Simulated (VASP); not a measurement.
# Y2Co3Si (R-3m) in VASP: single point with r2SCAN

Aim: the single point of Y2Co3Si with r2SCAN.

Everything below comes from runs of VASP 6.6.1. Logs are shortened: lines on timing, memory, paths and dates and some standing lists are left out, and cuts for length are marked.

## (1) The cell of the first run

The structure is trigonal, space group R-3m (No. 166). Conventional cell: a = 5.256 Å, b = 5.256 Å, c = 11.567 Å, α = 90.00°, β = 90.00°, γ = 120.00°. Y (site symmetry 3m) has 9 Co at 2.83 to 3.01 Å and 4 Y at 2.93 to 3.17 Å and 3 Si at 3.07 Å within 3.7 Å. Within 3.2 Å of Co (site symmetry 2/m) lie 2 Si at 2.45 Å and 4 Co at 2.63 Å and 6 Y at 2.83 to 3.01 Å. Si (site symmetry -3m) has 6 Co at 2.45 Å and 6 Y at 3.07 Å within 3.2 Å.

## (2) Single point, r2SCAN, collinear spin, ferromagnetic start

File POSCAR:

```
Y2Co3Si
1.0
    2.6281819932      1.5173815812      3.8556190452
   -2.6281819932      1.5173815812      3.8556190452
    0.0000000000     -3.0347631625      3.8556190452
Y Co Si
2 3 1
Direct
    0.6267770000      0.6267770000      0.6267770000
    0.3732230000      0.3732230000      0.3732230000
    0.0000000000      0.5000000000      0.0000000000
    0.5000000000      0.0000000000      0.0000000000
    0.0000000000      0.0000000000      0.5000000000
    0.0000000000      0.0000000000      0.0000000000
```

File INCAR.step1:

```
SYSTEM = Y2Co3Si
  ALGO = Normal
  EDIFF = 1E-4
  ENCUT = 520
  GGA = PE
  ISMEAR = -1
  ISPIN = 2
  KPAR = 4
  LASPH = .TRUE.
  LCHARG = .FALSE.
  LMAXMIX = 4
  LREAL = .FALSE.
  LWAVE = .TRUE.
  MAGMOM = 0 0 1.2 1.2 1.2 0
  NBANDS = 40
  NELM = 150
  PREC = Accurate
  SIGMA = 0.1
```

File INCAR.step2:

```
SYSTEM = Y2Co3Si
  ALGO = Normal
  EDIFF = 1E-6
  ENCUT = 520
  ISIF = 2
  ISMEAR = -1
  ISPIN = 2
  ISTART = 1
  KPAR = 4
  LASPH = .TRUE.
  LCHARG = .TRUE.
  LMAXMIX = 4
  LMIXTAU = .TRUE.
  LORBIT = 11
  LREAL = .FALSE.
  LVHAR = .TRUE.
  LWAVE = .FALSE.
  MAGMOM = 0 0 1.2 1.2 1.2 0
  METAGGA = R2SCAN
  NBANDS = 40
  NELM = 150
  PREC = Accurate
  SIGMA = 0.1
```

File KPOINTS:

```
k-points
0
G
  10 10 10
  0 0 0
```

Potentials or basis: VASP PAW PBE potentials, release 64 (Y_sv, Co, Si).

Command:

```sh
> cat potpaw_PBE.64/Y_sv/POTCAR potpaw_PBE.64/Co/POTCAR potpaw_PBE.64/Si/POTCAR > POTCAR
> cp INCAR.step1 INCAR
> mpirun -np 4 vasp_std > vasp.out
> cp INCAR.step2 INCAR
> mpirun -np 4 vasp_std > vasp.out
```

OUTCAR:

```text
SYSTEM = Y2Co3Si
   EDIFF = 1E-6
   ENCUT = 520
   ISIF = 2
   ISMEAR = -1
   ISPIN = 2
   ISTART = 1
   LASPH = .TRUE.
   LORBIT = 11
   LREAL = .FALSE.
   METAGGA = R2SCAN
   NELM = 150
   PREC = Accurate

 ion  position               nearest neighbor table
   1  0.627  0.627  0.627-   5 2.83   4 2.83   3 2.83   2 2.93   4 3.01   3 3.01   3 3.01   4 3.01
                             5 3.01   5 3.01   6 3.07   6 3.07   6 3.07   2 3.17   2 3.17   2 3.17
   2  0.373  0.373  0.373-   5 2.83   4 2.83   3 2.83   1 2.93   3 3.01   4 3.01   3 3.01   4 3.01
                             5 3.01   5 3.01   6 3.07   6 3.07   6 3.07   1 3.17   1 3.17   1 3.17
   3  0.000  0.500  0.000-   6 2.45   6 2.45   5 2.63   5 2.63   4 2.63   4 2.63   1 2.83   2 2.83
                             2 3.01   1 3.01   1 3.01   2 3.01
   4  0.500  0.000  0.000-   6 2.45   6 2.45   5 2.63   5 2.63   3 2.63   3 2.63   1 2.83   2 2.83
                             1 3.01   2 3.01   1 3.01   2 3.01
   5  0.000  0.000  0.500-   6 2.45   6 2.45   4 2.63   3 2.63   3 2.63   4 2.63   1 2.83   2 2.83
                             2 3.01   1 3.01   2 3.01   1 3.01
   6  0.000  0.000  0.000-   3 2.45   4 2.45   3 2.45   4 2.45   5 2.45   5 2.45   2 3.07   1 3.07
                             2 3.07   1 3.07   2 3.07   1 3.07

  LATTYP: Found a trigonal (rhomboedric) cell.
 ALAT       =     4.9066878517
 COS(alpha) =     0.4261954261

  Lattice vectors:

 A1 = (   2.6281819932,   1.5173815812,   3.8556190452)
 A2 = (  -2.6281819932,   1.5173815812,   3.8556190452)
 A3 = (   0.0000000000,  -3.0347631625,   3.8556190452)

Analysis of symmetry for initial positions (statically):
=====================================================================
 Subroutine PRICEL returns:
 Original cell was already a primitive cell.

 Routine SETGRP: Setting up the symmetry group for a
 trigonal (rhombohedral) supercell.

 Subroutine GETGRP returns: Found 12 space group operations
 (whereof 12 operations were pure point group operations)
 out of a pool of 12 trial point group operations.

The static configuration has the point symmetry D_3d.

Analysis of symmetry for dynamics (positions and initial velocities):
=====================================================================
 Subroutine PRICEL returns:
 Original cell was already a primitive cell.

 Routine SETGRP: Setting up the symmetry group for a
 trigonal (rhombohedral) supercell.

 Subroutine GETGRP returns: Found 12 space group operations
 (whereof 12 operations were pure point group operations)
 out of a pool of 12 trial point group operations.

The dynamic configuration has the point symmetry D_3d.

Analysis of structural, dynamic, and magnetic symmetry:
=====================================================================
 Subroutine PRICEL returns:
 Original cell was already a primitive cell.

 Routine SETGRP: Setting up the symmetry group for a
 trigonal (rhombohedral) supercell.

 Subroutine GETGRP returns: Found 12 space group operations
 (whereof 12 operations were pure point group operations)
 out of a pool of 12 trial point group operations.

The overall configuration has the point symmetry D_3d.

 Subroutine INISYM returns: Found 12 space group operations
 (whereof 12 operations are pure point group operations),
 and found     1 'primitive' translations

----------------------------------------------------------------------------------------

                                     Primitive cell

  volume of cell :      92.2562

  direct lattice vectors                    reciprocal lattice vectors
     2.628181993  1.517381581  3.855619045     0.190245577  0.109838335  0.086453908
    -2.628181993  1.517381581  3.855619045    -0.190245577  0.109838335  0.086453908
     0.000000000 -3.034763162  3.855619045     0.000000000 -0.219676670  0.086453908

  length of vectors
     4.906687852  4.906687852  4.906687852     0.236076508  0.236076508  0.236076508

  position of ions in fractional coordinates (direct lattice)
     0.626777000  0.626777000  0.626777000
     0.373223000  0.373223000  0.373223000
     0.000000000  0.500000000  1.000000000
     0.500000000  0.000000000  1.000000000
     0.000000000  0.000000000  0.500000000
     0.000000000  0.000000000  0.000000000

  ion indices of the primitive-cell ions
[... 64 lines left out ...]
   dimension x,y,z NGX =    36 NGY =   36 NGZ =   36
   dimension x,y,z NGXF=    72 NGYF=   72 NGZF=   72
   ions per type =               2   3   1
   NGX,Y,Z   is equivalent  to a cutoff of  12.20, 12.20, 12.20 a.u.
   NGXF,Y,Z  is equivalent  to a cutoff of  24.39, 24.39, 24.39 a.u.
 SYSTEM =  Y2Co3Si
   PREC   = accura    normal or accurate (medium, high low for compatibility)
   ISTART =      1    job   : 0-new  1-cont  2-samecut
   ICHARG =      0    charge: 1-file 2-atom 10-const
   ISPIN  =      2    spin polarized calculation?
   LNONCOLLINEAR =      F non collinear calculations
   LSORBIT =      F    spin-orbit coupling
   LASPH  =      T    aspherical Exc in radial PAW
   ENCUT  =  520.0 eV  38.22 Ry    6.18 a.u.   9.12  9.12  9.12*2*pi/ulx,y,z
   NELM   =    150;   NELMIN=  2; NELMDL=  0     # of ELM steps
   EDIFF  = 0.1E-05   stopping-criterion for ELM
   LREAL  =      F    real-space projection
   EDIFFG = 0.1E-04   stopping-criterion for IOM
   NSW    =      0    number of steps for IOM
   IBRION =     -1    ionic relax: 0-MD 1-quasi-New 2-CG
   NFREE  =      0    steps in history (QN), initial steepest desc. (CG)
   ISIF   =      2    stress and relaxation
   ISYM   =      2    0-nonsym 1-usesym 2-fastsym
   POTIM  = 0.5000    time-step for ionic-motion
   TEBEG  =    0.0;   TEEND  =   0.0 temperature during run
   PSTRESS=    0.0 pullay stress
   NELECT =      53.0000    total number of electrons
   NUPDOWN=      -1.0000    fix difference up-down
   EMIN   =  10.00;   EMAX   =-10.00  energy-range for DOS
   EFERMI =   0.00;   METHOD = LEGACY
   ISMEAR =    -1;   SIGMA  =   0.10  broadening in eV -4-tet -1-fermi 0-gaus
   EFERMI_NEDOS =   21; number of points for ismear=-14 and -15
   IALGO  =     38    algorithm
   IMIX   =      4    mixing-type and parameters
     AMIX     =   0.40;   BMIX     =  1.00
     AMIX_MAG =   1.60;   BMIX_MAG =  1.00
  volume/ion in A,a.u.               =      15.38       103.76
  Fermi-wavevector in a.u.,A,eV,Ry     =   1.360927  2.571780 25.199664  1.852123
  Thomas-Fermi vector in A             =   2.487547
   LORBIT       =     11    0 simple, 1 ext, 2 COOP (PROOUT), +10 PAW based schemes
   METAGGA = R2SCAN    functional components
   LHFCALC =     F    Hartree Fock is set to
   AEXX    =    0.0000 exact exchange contribution
   IVDW    =     0    specifies the selected vdW correction
   LEPSILON=     F    determine dielectric tensor
   LRPA    =     F    only Hartree local field effects (RPA)
 spin polarized calculation
  energy-cutoff  :      520.00
  volume of cell :       92.26
 maximum number of plane-waves:      2517
   NGX = 19   NGY = 19   NGZ = 19

 number of electron      52.9999978 magnetization       0.0025037

 number of electron      52.9999978 magnetization      -0.0015137

 Free energy of the ion-electron system (eV)
  ---------------------------------------------------
  ext. energy  EPLUGINS =         0.00000000
  ---------------------------------------------------
  free energy    TOTEN  =       -90.77455159 eV

  energy without entropy =      -90.59442711  energy(sigma->0) =      -90.68448935

 E-fermi :   7.3443     XC(G=0): -12.7673

 val. band max:        7.3426700658   @ k =   0.5000   0.5000   0.3000
 cond. band min:       7.3536338275   @ k =   0.4000   0.4000   0.2000
 fundamental gap:      0.0109637617
 Fermi energy:         7.3442791375

 spin component 1

 k-point     1 :       0.0000    0.0000    0.0000
  band No.  band energies     occupation
      1     -36.1508      1.00000
      2     -35.8905      1.00000
      3     -15.9360      1.00000
      4     -15.7030      1.00000
      5     -15.7030      1.00000
      6     -15.2855      1.00000
[... 973 lines left out ...]
     37      12.5371      0.00000
     38      13.6998      0.00000

 [... further k-points ...]

 spin component 2

 k-point     1 :       0.0000    0.0000    0.0000
  band No.  band energies     occupation
      1     -36.1507      1.00000
      2     -35.8904      1.00000
      3     -15.9359      1.00000
      4     -15.7028      1.00000
      5     -15.7028      1.00000
      6     -15.2854      1.00000
[... 973 lines left out ...]
     37      12.5372      0.00000
     38      13.6998      0.00000

 [... further k-points ...]

 [bands above 38 left out]

------------------------ aborting loop because EDIFF is reached ----------------------------------------

  FORCE on cell =-STRESS in cart. coord.  units (eV):
  Direction    XX          YY          ZZ          XY          YZ          ZX
  --------------------------------------------------------------------------------------
  -------------------------------------------------------------------------------------
  Total       -1.4937924     -1.4937924     -1.8202218      0.0000000      0.0000000      0.0000000
  in kB      -25.9421049    -25.9421049    -31.6110766      0.0000000      0.0000000      0.0000000
  external PRESSURE =     -27.8317621 kB  Pullay stress =       0.0000000 kB

 VOLUME and BASIS-vectors are now :
 -----------------------------------------------------------------------------
  energy-cutoff  :      520.00
  volume of cell :       92.26
      direct lattice vectors                 reciprocal lattice vectors
     2.628181993  1.517381581  3.855619045     0.190245577  0.109838335  0.086453908
    -2.628181993  1.517381581  3.855619045    -0.190245577  0.109838335  0.086453908
     0.000000000 -3.034763162  3.855619045     0.000000000 -0.219676670  0.086453908

 POSITION                                       TOTAL-FORCE (eV/Angst)
 -----------------------------------------------------------------------------------
      0.00000     -0.00000      7.24984         0.000000     -0.000000      0.079200
      0.00000     -0.00000      4.31702         0.000000      0.000000     -0.079200
     -1.31409      0.75869      1.92781        -0.000000     -0.000000     -0.000000
      1.31409      0.75869      1.92781         0.000000     -0.000000     -0.000000
      0.00000     -1.51738      1.92781         0.000000     -0.000000     -0.000000
      0.00000      0.00000      0.00000         0.000000     -0.000000     -0.000000
 -----------------------------------------------------------------------------------
    total drift:                                0.000000      0.000000     -0.000000

  FREE ENERGIE OF THE ION-ELECTRON SYSTEM (eV)
  ---------------------------------------------------
  free  energy   TOTEN  =       -90.7745515887 eV

  energy  without entropy=      -90.5944271117  energy(sigma->0) =      -90.68448935

 total charge

# of ion       s       p       d       f       tot
--------------------------------------------------
    1        2.258   6.442   1.157   0.057   9.913
    2        2.258   6.442   1.157   0.057   9.913
    3        0.490   0.453   7.373   0.000   8.317
    4        0.490   0.453   7.373   0.000   8.317
    5        0.490   0.453   7.373   0.000   8.317
    6        0.724   0.913   0.000   0.000   1.638
--------------------------------------------------
tot          6.710  15.158  24.433   0.114  46.414

 magnetization (x)

# of ion       s       p       d       f       tot
--------------------------------------------------
    1        0.000   0.000   0.000   0.000   0.000
    2        0.000   0.000   0.000   0.000   0.000
    3        0.000   0.000  -0.001   0.000  -0.001
    4        0.000   0.000  -0.001   0.000  -0.001
    5        0.000   0.000  -0.001   0.000  -0.001
    6       -0.000  -0.000   0.000   0.000  -0.000
--------------------------------------------------
tot          0.000   0.000  -0.002   0.000  -0.002
```

Wall time 17 min (4 MPI ranks of Intel Xeon Platinum 8259CL at 2.50GHz (Skylake/Cascade Lake), shared host); peak memory 0.75 GiB.

Results:

```
Free energy                                           : -90.7746 eV
Pressure                                              : -2.8 GPa
Largest force                                         : 0.079 eV/Å
Net moment                                            : 0.00 μB per cell
Valence electrons inside the program's atomic spheres : Y 9.91; Co 8.32; Si 1.64
```

Forces on the atoms (eV/Å):
```
Y    0.000  0.000  0.079
Y    0.000  0.000 -0.079
Co   0.000  0.000  0.000
Co   0.000  0.000  0.000
Co   0.000  0.000  0.000
Si   0.000  0.000  0.000
```

Levels at points of the mesh, in eV from the Fermi level:
Spin up:
```tsv
k point	band 23	band 24	band 25	band 26	band 27	band 28	band 29	band 30	band 31	band 32
(0.00, 0.00, 0.00)	-0.82	-0.54	-0.54	-0.48	-0.48	-0.42	0.66	0.73	1.69	2.08
(0.50, 0.00, 0.00)	-1.05	-0.47	-0.32	-0.31	-0.26	0.10	1.23	1.26	1.81	2.04
(0.50, 0.50, 0.00)	-1.23	-0.58	-0.56	-0.35	-0.10	0.09	1.34	1.94	2.01	2.51
(0.50, 0.50, 0.50)	-0.46	-0.37	-0.37	0.44	0.44	0.66	1.31	1.31	1.36	1.36
```
Spin down:
```
           k point  band 23  band 24  band 25  band 26  band 27  band 28  band 29  band 30  band 31  band 32
(0.00, 0.00, 0.00)    -0.82    -0.55    -0.55    -0.48    -0.48    -0.43     0.66     0.73     1.69     2.08
(0.50, 0.00, 0.00)    -1.05    -0.47    -0.32    -0.31    -0.27     0.10     1.23     1.26     1.81     2.04
(0.50, 0.50, 0.00)    -1.23    -0.58    -0.56    -0.35    -0.10     0.09     1.34     1.94     2.01     2.51
(0.50, 0.50, 0.50)    -0.46    -0.37    -0.37     0.44     0.44     0.65     1.31     1.31     1.36     1.36
```

Caveat: the PAW data sets were made with another functional, which shifts forces and pressure a little.
